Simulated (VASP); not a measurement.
# FeO (Fm-3m) in VASP: single point with PBE+U

Aim: the single point of FeO with PBE+U.

Everything below comes from runs of VASP 6.6.1. Logs are shortened: lines on timing, memory, paths and dates and some standing lists are left out, and cuts for length are marked.

## Step 1: The cell of the first run

It takes space group Fm-3m (No. 225, cubic). Conventional cell: a = 4.311 Å, b = 4.311 Å, c = 4.311 Å, α = 90.00°, β = 90.00°, γ = 90.00°. Within 2.9 Å of Fe (site symmetry m-3m) lie 6 O at 2.16 Å. Within 2.9 Å of O (site symmetry m-3m) lie 6 Fe at 2.16 Å.

## Step 2: Single point, PBE+U, collinear spin, antiferromagnetic start

INCAR

```
PREC     = Accurate       # precision mode
ENCUT    = 520            # plane-wave cutoff, eV
EDIFF    = 1E-6           # SCF threshold, eV
ISMEAR   = -1             # smearing method
SIGMA    = 0.1            # smearing width, eV
LREAL    = F              # projectors in reciprocal space
LASPH    = T              # aspherical terms in the spheres
NELM     = 150            # most SCF steps
ALGO     = Normal         # electronic algorithm
ISIF     = 2              # what is computed and relaxed
LWAVE    = F              # write WAVECAR
LCHARG   = T              # write CHGCAR
ISPIN    = 2              # spin polarisation
MAGMOM   = 4 -4 0 0       # initial moments
LORBIT   = 11             # projections on sites
LMAXMIX  = 4              # l up to which the mixer works
LDAU     = T              # DFT+U
LDAUTYPE = 2            
LDAUL    = 2 -1           # shell
LDAUU    = 4.5 0          # U, eV
LDAUJ    = 0 0          
LDAUPRINT= 1            
GGA      = PE             # functional
LELF     = T              # ELF
LVHAR    = T            
NBANDS   = 26             # bands
```

KPOINTS

```
Automatic mesh
0
Gamma
  8 8 4
```

POSCAR

```
FeO
1.0
    0.0000000000      2.1554000000      2.1554000000
    2.1554000000      0.0000000000      2.1554000000
    4.3108000000      4.3108000000      0.0000000000
Fe O
2 2
Direct
    0.0000000000      0.0000000000      0.0000000000
    0.0000000000      0.0000000000      0.5000000000
    0.5000000000      0.5000000000      0.2500000000
    0.5000000000      0.5000000000      0.7500000000
```

Potentials or basis: VASP PAW PBE potentials, release 64 (Fe, O).

The run is started by

```bash
> cat potpaw_PBE.64/Fe/POTCAR potpaw_PBE.64/O/POTCAR > POTCAR
> mpirun -np 1 vasp_std > vasp.out
```

OUTCAR:

```text
PREC = Accurate
   ENCUT = 520
   EDIFF = 1E-6
   ISMEAR = -1
   LREAL = F
   LASPH = T
   NELM = 150
   ISIF = 2
   ISPIN = 2
   LORBIT = 11
   GGA = PE

 ion  position               nearest neighbor table
   1  0.000  0.000  0.000-   4 2.16   3 2.16   4 2.16   3 2.16   4 2.16   3 2.16   2 3.05   2 3.05
                             2 3.05   2 3.05   2 3.05   2 3.05
   2  0.000  0.000  0.500-   3 2.16   3 2.16   4 2.16   3 2.16   4 2.16   4 2.16   1 3.05   1 3.05
                             1 3.05   1 3.05   1 3.05   1 3.05
   3  0.500  0.500  0.250-   1 2.16   1 2.16   2 2.16   1 2.16   2 2.16   2 2.16
   4  0.500  0.500  0.750-   2 2.16   1 2.16   2 2.16   1 2.16   2 2.16   1 2.16

  LATTYP: Found a trigonal (rhomboedric) cell.
 ALAT       =     5.2796301916
 COS(alpha) =     0.8333333333

  Lattice vectors:

 A1 = (   4.3108000000,   2.1554000000,  -2.1554000000)
 A2 = (   2.1554000000,   2.1554000000,  -4.3108000000)
 A3 = (   2.1554000000,   4.3108000000,  -2.1554000000)

Analysis of symmetry for initial positions (statically):
=====================================================================
 Subroutine PRICEL returns following result:

  LATTYP: Found a face centered cubic cell.
 ALAT       =     4.3108000000
[... 12 lines left out ...]
 Subroutine GETGRP returns: Found 12 space group operations
 (whereof 12 operations were pure point group operations)
 out of a pool of 12 trial point group operations.

The static configuration has the point symmetry D_3d.

Analysis of symmetry for dynamics (positions and initial velocities):
=====================================================================
 Subroutine PRICEL returns following result:

  LATTYP: Found a face centered cubic cell.
 ALAT       =     4.3108000000
[... 12 lines left out ...]
 Subroutine GETGRP returns: Found 12 space group operations
 (whereof 12 operations were pure point group operations)
 out of a pool of 12 trial point group operations.

The dynamic configuration has the point symmetry D_3d.

Analysis of structural, dynamic, and magnetic symmetry:
=====================================================================
 Subroutine PRICEL returns following result:

  LATTYP: Found a face centered cubic cell.
 ALAT       =     4.3108000000
[... 12 lines left out ...]
 Subroutine GETGRP returns: Found 12 space group operations
 (whereof 12 operations were pure point group operations)
 out of a pool of 12 trial point group operations.

The overall configuration has the point symmetry D_3d.

 Subroutine INISYM returns: Found 12 space group operations
 (whereof 12 operations are pure point group operations),
 and found     2 'primitive' translations

----------------------------------------------------------------------------------------

                                     Primitive cell

  volume of cell :      20.0269

  direct lattice vectors                    reciprocal lattice vectors
     0.000000000  2.155400000  2.155400000    -0.231975503  0.231975503  0.231975503
     2.155400000  0.000000000  2.155400000     0.231975503 -0.231975503  0.231975503
     2.155400000  2.155400000  0.000000000     0.231975503  0.231975503 -0.231975503

  length of vectors
     3.048195912  3.048195912  3.048195912     0.401793358  0.401793358  0.401793358

  position of ions in fractional coordinates (direct lattice)
[... 150 lines left out ...]
 -0.0010  0.0010 -0.0005  0.9689 -0.0009
  0.0000  0.0009 -0.0000 -0.0009  1.0128

spin component  2

  0.3139  0.1359 -0.0799  0.1359 -0.0000
  0.1359  0.3139 -0.0399 -0.1359  0.0692
 -0.0799 -0.0399  0.1355 -0.0399  0.0000
  0.1359 -0.1359 -0.0399  0.3139 -0.0692
 -0.0000  0.0692  0.0000 -0.0692  0.1355

 occupancies and eigenvectors

  o =  0.0420  v =  0.0000  0.0000  0.0000  0.0000  0.0000  0.5774 -0.5774  0.0000 -0.5774 -0.0000      0.0000  0.0000  0.0000  0.0000  0.0000  0.0000  0.0000  0.0000  0.0000  0.0000
  o =  0.1076  v =  0.0000  0.0000  0.0000  0.0000  0.0000 -0.0033 -0.1960 -0.0140  0.1927  0.9614      0.0000  0.0000  0.0000  0.0000  0.0000  0.0000  0.0000  0.0000  0.0000  0.0000
  o =  0.1076  v =  0.0000  0.0000  0.0000  0.0000  0.0000  0.2244  0.1094  0.9614  0.1150  0.0140      0.0000  0.0000  0.0000  0.0000  0.0000  0.0000  0.0000  0.0000  0.0000  0.0000
  o =  0.4778  v =  0.0000  0.0000  0.0000  0.0000  0.0000  0.7708  0.2562 -0.2699  0.5145 -0.0522      0.0000  0.0000  0.0000  0.0000  0.0000  0.0000  0.0000  0.0000  0.0000  0.0000
  o =  0.4778  v =  0.0000  0.0000  0.0000  0.0000  0.0000  0.1491  0.7421 -0.0522 -0.5929  0.2699      0.0000  0.0000  0.0000  0.0000  0.0000  0.0000  0.0000  0.0000  0.0000  0.0000
  o =  0.9679  v =  0.2612  0.8003  0.0090 -0.5391 -0.0265  0.0000  0.0000  0.0000  0.0000  0.0000      0.0000  0.0000  0.0000  0.0000  0.0000  0.0000  0.0000  0.0000  0.0000  0.0000
  o =  0.9679  v =  0.7733  0.1604  0.0265  0.6128  0.0090  0.0000  0.0000  0.0000  0.0000  0.0000      0.0000  0.0000  0.0000  0.0000  0.0000  0.0000  0.0000  0.0000  0.0000  0.0000
  o =  0.9709  v = -0.5774  0.5774 -0.0000  0.5774  0.0000  0.0000  0.0000  0.0000  0.0000  0.0000      0.0000  0.0000  0.0000  0.0000  0.0000  0.0000  0.0000  0.0000  0.0000  0.0000
  o =  1.0128  v =  0.0229  0.0114 -0.9996  0.0114  0.0000  0.0000  0.0000  0.0000  0.0000  0.0000      0.0000  0.0000  0.0000  0.0000  0.0000  0.0000  0.0000  0.0000  0.0000  0.0000
  o =  1.0128  v =  0.0000  0.0198  0.0000 -0.0198  0.9996  0.0000  0.0000  0.0000  0.0000  0.0000      0.0000  0.0000  0.0000  0.0000  0.0000  0.0000  0.0000  0.0000  0.0000  0.0000

atom =   2  type =  1  l = 2

 onsite density matrix

spin component  1

  0.3139  0.1359 -0.0799  0.1359 -0.0000
  0.1359  0.3139 -0.0399 -0.1359  0.0692
 -0.0799 -0.0399  0.1355 -0.0399  0.0000
  0.1359 -0.1359 -0.0399  0.3139 -0.0692
 -0.0000  0.0692  0.0000 -0.0692  0.1355

spin component  2

  0.9689 -0.0010 -0.0010 -0.0010  0.0000
 -0.0010  0.9689 -0.0005  0.0010  0.0009
 -0.0010 -0.0005  1.0128 -0.0005 -0.0000
 -0.0010  0.0010 -0.0005  0.9689 -0.0009
  0.0000  0.0009 -0.0000 -0.0009  1.0128

 occupancies and eigenvectors

  o =  0.0420  v = -0.5774  0.5774 -0.0000  0.5774  0.0000  0.0000  0.0000  0.0000  0.0000  0.0000      0.0000  0.0000  0.0000  0.0000  0.0000  0.0000  0.0000  0.0000  0.0000  0.0000
  o =  0.1076  v =  0.2241  0.1224  0.9601  0.1017 -0.0512  0.0000  0.0000  0.0000  0.0000  0.0000      0.0000  0.0000  0.0000  0.0000  0.0000  0.0000  0.0000  0.0000  0.0000  0.0000
  o =  0.1076  v =  0.0119 -0.1881  0.0512  0.2001  0.9601  0.0000  0.0000  0.0000  0.0000  0.0000      0.0000  0.0000  0.0000  0.0000  0.0000  0.0000  0.0000  0.0000  0.0000  0.0000
  o =  0.4778  v =  0.7392  0.1408 -0.2588  0.5984 -0.0925  0.0000  0.0000  0.0000  0.0000  0.0000      0.0000  0.0000  0.0000  0.0000  0.0000  0.0000  0.0000  0.0000  0.0000  0.0000
  o =  0.4778  v =  0.2642  0.7723 -0.0925 -0.5081  0.2588  0.0000  0.0000  0.0000  0.0000  0.0000      0.0000  0.0000  0.0000  0.0000  0.0000  0.0000  0.0000  0.0000  0.0000  0.0000
  o =  0.9679  v =  0.0000  0.0000  0.0000  0.0000  0.0000  0.3681  0.8149  0.0126 -0.4468 -0.0250      0.0000  0.0000  0.0000  0.0000  0.0000  0.0000  0.0000  0.0000  0.0000  0.0000
  o =  0.9679  v =  0.0000  0.0000  0.0000  0.0000  0.0000  0.7285  0.0455  0.0250  0.6830  0.0126      0.0000  0.0000  0.0000  0.0000  0.0000  0.0000  0.0000  0.0000  0.0000  0.0000
  o =  0.9709  v =  0.0000  0.0000  0.0000  0.0000  0.0000  0.5774 -0.5774  0.0000 -0.5774 -0.0000      0.0000  0.0000  0.0000  0.0000  0.0000  0.0000  0.0000  0.0000  0.0000  0.0000
  o =  1.0128  v =  0.0000  0.0000  0.0000  0.0000  0.0000 -0.0228 -0.0102  0.9977 -0.0127  0.0624      0.0000  0.0000  0.0000  0.0000  0.0000  0.0000  0.0000  0.0000  0.0000  0.0000
  o =  1.0128  v =  0.0000  0.0000  0.0000  0.0000  0.0000  0.0014  0.0205 -0.0624 -0.0191  0.9977      0.0000  0.0000  0.0000  0.0000  0.0000  0.0000  0.0000  0.0000  0.0000  0.0000

 number of electron      27.9999997 magnetization       0.0000000

 Free energy of the ion-electron system (eV)
  ---------------------------------------------------
  ext. energy  EPLUGINS =         0.00000000
  ---------------------------------------------------
  free energy    TOTEN  =       -25.63634823 eV

  energy without entropy =      -25.52945104  energy(sigma->0) =      -25.58289963

 E-fermi :   6.2524     XC(G=0): -12.1141

 val. band max:        6.2382173395   @ k =  -0.1250   0.1250   0.0000
 cond. band min:       6.2570604611   @ k =   0.2500   0.1250   0.0000
 fundamental gap:      0.0188431216
 Fermi energy:         6.2523516378

 spin component 1

 k-point     1 :       0.0000    0.0000    0.0000
  band No.  band energies     occupation
      1     -14.1445      1.00000
      2     -12.9553      1.00000
      3      -2.4315      1.00000
      4      -0.9962      1.00000
      5      -0.9962      1.00000
      6       0.8581      1.00000
[... 1385 lines left out ...]
     25      20.5993      0.00000
     26      21.4692      0.00000

 [... further k-points ...]
[... 5 lines left out ...]
  --------------------------------------------------------------------------------------
  -------------------------------------------------------------------------------------
  Total        0.7699526      0.7699526      0.7699526      0.4492328     -0.4492328     -0.4492328
  in kB       30.7985988     30.7985988     30.7985988     17.9695994    -17.9695994    -17.9695994
  external PRESSURE =      30.7985988 kB  Pullay stress =       0.0000000 kB

 VOLUME and BASIS-vectors are now :
 -----------------------------------------------------------------------------
  energy-cutoff  :      520.00
  volume of cell :       40.05
      direct lattice vectors                 reciprocal lattice vectors
     0.000000000  2.155400000  2.155400000    -0.231975503  0.231975503  0.231975503
     2.155400000  0.000000000  2.155400000     0.231975503 -0.231975503  0.231975503
     4.310800000  4.310800000  0.000000000     0.115987752  0.115987752 -0.115987752

 POSITION                                       TOTAL-FORCE (eV/Angst)
 -----------------------------------------------------------------------------------
      0.00000      0.00000      0.00000         0.000000     -0.000000      0.000000
      2.15540      2.15540      0.00000         0.000000      0.000000      0.000000
      2.15540      2.15540      2.15540         0.000000      0.000000      0.000000
      4.31080      4.31080      2.15540        -0.000000     -0.000000     -0.000000
 -----------------------------------------------------------------------------------
    total drift:                               -0.000000     -0.000000     -0.000000

  FREE ENERGIE OF THE ION-ELECTRON SYSTEM (eV)
  ---------------------------------------------------
  free  energy   TOTEN  =       -25.6363482274 eV

  energy  without entropy=      -25.5294510410  energy(sigma->0) =      -25.58289963

 total charge

# of ion       s       p       d       tot
------------------------------------------
    1        0.291   0.363   6.122   6.776
    2        0.291   0.363   6.122   6.776
    3        1.555   3.458   0.000   5.013
    4        1.555   3.458   0.000   5.013
--------------------------------------------------
tot          3.691   7.643  12.243  23.577

 magnetization (x)

# of ion       s       p       d       tot
------------------------------------------
    1        0.010   0.010   3.714   3.734
    2       -0.010  -0.010  -3.714  -3.734
    3        0.000   0.000   0.000   0.000
    4        0.000   0.000   0.000   0.000
--------------------------------------------------
tot          0.000   0.000   0.000   0.000
```

Run time: 39 s. Hardware: 1 thread of Intel Xeon 6975P-C (Granite Rapids), shared host; peak memory 0.22 GiB.

What came out:

```yaml
Free_energy: -25.6363 eV
Pressure: 3.1 GPa
Band_gap_on_the_k_mesh: zero (filled and empty bands overlap)
Net_moment: 0.00 μB per cell
Site_moments: Fe +3.73, -3.73; O +0.00 μB
Valence_electrons_inside_the_program's_atomic_spheres: Fe 6.78; O 5.01
```

Eigenvalues of the final occupation matrices:
```
    site  spin  trace               eigenvalues
site 1 d     1   4.93  0.97 0.97 0.97 1.01 1.01
site 1 d     2   1.21  0.04 0.11 0.11 0.48 0.48
site 2 d     1   1.21  0.04 0.11 0.11 0.48 0.48
site 2 d     2   4.93  0.97 0.97 0.97 1.01 1.01
```

 The state reached can hang on the start; a lower one may exist.
